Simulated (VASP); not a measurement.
# V3Sb (Pm-3n) in VASP: a series of runs, part 2 of 2

VASP 6.6.1. The steps go on from the part before.

### 4 Single point, r2SCAN, collinear spin, ferromagnetic start

POSCAR

```
V3Sb
1.0
    4.9000000000      0.0000000000      0.0000000000
    0.0000000000      4.9000000000      0.0000000000
    0.0000000000      0.0000000000      4.9000000000
V Sb
6 2
Direct
    0.2500000000      0.0000000000      0.5000000000
    0.5000000000      0.7500000000      0.0000000000
    0.7500000000      0.0000000000      0.5000000000
    0.5000000000      0.2500000000      0.0000000000
    0.0000000000      0.5000000000      0.7500000000
    0.0000000000      0.5000000000      0.2500000000
    0.0000000000      0.0000000000      0.0000000000
    0.5000000000      0.5000000000      0.5000000000
```

INCAR.step1

```
SYSTEM = V3Sb
  ALGO = Normal
  EDIFF = 1E-4
  ENCUT = 520
  GGA = PE
  ISMEAR = -1
  ISPIN = 2
  LASPH = .TRUE.
  LCHARG = .FALSE.
  LMAXMIX = 4
  LREAL = .FALSE.
  LWAVE = .TRUE.
  MAGMOM = 0.2 0.2 0.2 0.2 0.2 0.2 0 0
  NBANDS = 58
  NELM = 150
  PREC = Accurate
  SIGMA = 0.1
```

INCAR.step2

```
SYSTEM = V3Sb
  ALGO = Normal
  EDIFF = 1E-7
  ENCUT = 520
  ISIF = 2
  ISMEAR = -1
  ISPIN = 2
  ISTART = 1
  LASPH = .TRUE.
  LCHARG = .TRUE.
  LELF = .TRUE.
  LMAXMIX = 4
  LMIXTAU = .TRUE.
  LORBIT = 11
  LREAL = .FALSE.
  LVHAR = .TRUE.
  LWAVE = .FALSE.
  MAGMOM = 0.2 0.2 0.2 0.2 0.2 0.2 0 0
  METAGGA = R2SCAN
  NBANDS = 58
  NELM = 150
  PREC = Accurate
  SIGMA = 0.1
```

KPOINTS

```
k-points
0
G
  4 4 4
  0 0 0
```

Potentials or basis: VASP PAW PBE potentials, release 64 (V_sv, Sb).

Run with:

```
> cat potpaw_PBE.64/V_sv/POTCAR potpaw_PBE.64/Sb/POTCAR > POTCAR
> cp INCAR.step1 INCAR
> mpirun -np 1 vasp_std > vasp.out
> cp INCAR.step2 INCAR
> mpirun -np 1 vasp_std > vasp.out
```

OUTCAR:

```text
SYSTEM = V3Sb
   EDIFF = 1E-7
   ENCUT = 520
   ISIF = 2
   ISMEAR = -1
   ISPIN = 2
   ISTART = 1
   LASPH = .TRUE.
   LORBIT = 11
   LREAL = .FALSE.
   METAGGA = R2SCAN
   NELM = 150
   PREC = Accurate

 ion  position               nearest neighbor table
   1  0.250  0.000  0.500-   3 2.45   3 2.45   8 2.74   7 2.74   8 2.74   7 2.74
   2  0.500  0.750  0.000-   4 2.45   4 2.45   8 2.74   8 2.74   7 2.74   7 2.74
   3  0.750  0.000  0.500-   1 2.45   1 2.45   8 2.74   7 2.74   8 2.74   7 2.74
   4  0.500  0.250  0.000-   2 2.45   2 2.45   8 2.74   8 2.74   7 2.74   7 2.74
   5  0.000  0.500  0.750-   6 2.45   6 2.45   8 2.74   7 2.74   7 2.74   8 2.74
   6  0.000  0.500  0.250-   5 2.45   5 2.45   8 2.74   7 2.74   7 2.74   8 2.74
   7  0.000  0.000  0.000-   1 2.74   2 2.74   3 2.74   4 2.74   5 2.74   6 2.74   1 2.74   3 2.74
                             5 2.74   6 2.74   2 2.74   4 2.74
   8  0.500  0.500  0.500-   1 2.74   2 2.74   3 2.74   4 2.74   5 2.74   6 2.74   2 2.74   4 2.74
                             1 2.74   3 2.74   5 2.74   6 2.74

  LATTYP: Found a simple cubic cell.
 ALAT       =     4.9000000000

  Lattice vectors:

 A1 = (   4.9000000000,   0.0000000000,   0.0000000000)
 A2 = (   0.0000000000,   4.9000000000,   0.0000000000)
 A3 = (   0.0000000000,   0.0000000000,   4.9000000000)

Analysis of symmetry for initial positions (statically):
[... 1396 lines left out ...]
     4.900000000  0.000000000  0.000000000     0.204081633  0.000000000  0.000000000
     0.000000000  4.900000000  0.000000000     0.000000000  0.204081633  0.000000000
     0.000000000  0.000000000  4.900000000     0.000000000  0.000000000  0.204081633

 POSITION                                       TOTAL-FORCE (eV/Angst)
 -----------------------------------------------------------------------------------
      1.22500      0.00000      2.45000         0.000000      0.000000      0.000000
      2.45000      3.67500      0.00000         0.000000     -0.000000      0.000000
      3.67500      0.00000      2.45000        -0.000000     -0.000000      0.000000
      2.45000      1.22500      0.00000         0.000000      0.000000     -0.000000
      0.00000      2.45000      3.67500        -0.000000      0.000000     -0.000000
      0.00000      2.45000      1.22500        -0.000000      0.000000      0.000000
      0.00000      0.00000      0.00000        -0.000000     -0.000000     -0.000000
      2.45000      2.45000      2.45000        -0.000000     -0.000000     -0.000000
 -----------------------------------------------------------------------------------
    total drift:                                0.000000      0.000000     -0.000000

  FREE ENERGIE OF THE ION-ELECTRON SYSTEM (eV)
  ---------------------------------------------------
  free  energy   TOTEN  =      -138.3813401656 eV

  energy  without entropy=     -138.2273253992  energy(sigma->0) =     -138.30433278

 total charge

# of ion       s       p       d       tot
------------------------------------------
    1        2.262   6.219   3.114  11.595
    2        2.262   6.219   3.114  11.595
    3        2.262   6.219   3.114  11.595
    4        2.262   6.219   3.114  11.595
    5        2.262   6.219   3.114  11.595
    6        2.262   6.219   3.114  11.595
    7        1.041   1.465   0.129   2.636
    8        1.041   1.465   0.129   2.636
--------------------------------------------------
tot         15.652  40.246  18.944  74.842

 magnetization (x)

# of ion       s       p       d       tot
------------------------------------------
    1       -0.000  -0.000   0.000   0.000
    2       -0.000  -0.000   0.000   0.000
    3       -0.000  -0.000   0.000   0.000
    4       -0.000  -0.000   0.000   0.000
    5       -0.000  -0.000   0.000   0.000
    6       -0.000  -0.000   0.000   0.000
    7        0.000  -0.000   0.000  -0.000
    8        0.000  -0.000   0.000  -0.000
--------------------------------------------------
tot         -0.000  -0.000   0.000   0.000
```

Run time: 7.7 min. Hardware: 1 thread of Intel Xeon 8481C, shared host; peak memory 0.32 GiB.

Results:

* Free energy: -138.3813 eV
* Pressure: 1.3 GPa
* Band gap on the k mesh: zero (filled and empty bands overlap)
* Net moment: 0.00 μB per cell
* Valence electrons inside the program's atomic spheres: V 11.60; Sb 2.64

Caveat: the PAW data sets were made with another functional, which shifts forces and pressure a little; spin-orbit coupling is left out, which moves the levels of the heavy elements.

### 5 Overview

| fixed moment (μB) | pressure (GPa) | moment (μB) |
| --- | --- | --- |
| 4.5 | 4.5 | 4.50 |
| 6.3 | 7.1 | 6.30 |
| - | 1.3 | 0.00 |

Alike in all rows: task single point; level r2SCAN; potentials or basis VASP PAW PBE potentials, release 64 (V_sv, Sb); spin collinear, ferromagnetic start; cell as given; k mesh 4 × 4 × 4; cutoff (eV) 520; smearing fermi-dirac 0.1 eV.

Caveats: the PAW data sets were made with another functional, which shifts forces and pressure a little; spin-orbit coupling is left out, which moves the levels of the heavy elements; the cell stands under pressure (at least some runs); the total moment is fixed, so each spin has its own Fermi level and the state may be an excited one (at least some runs).

Total energies depend on the potentials used, so only differences within one code and one set of settings carry meaning.
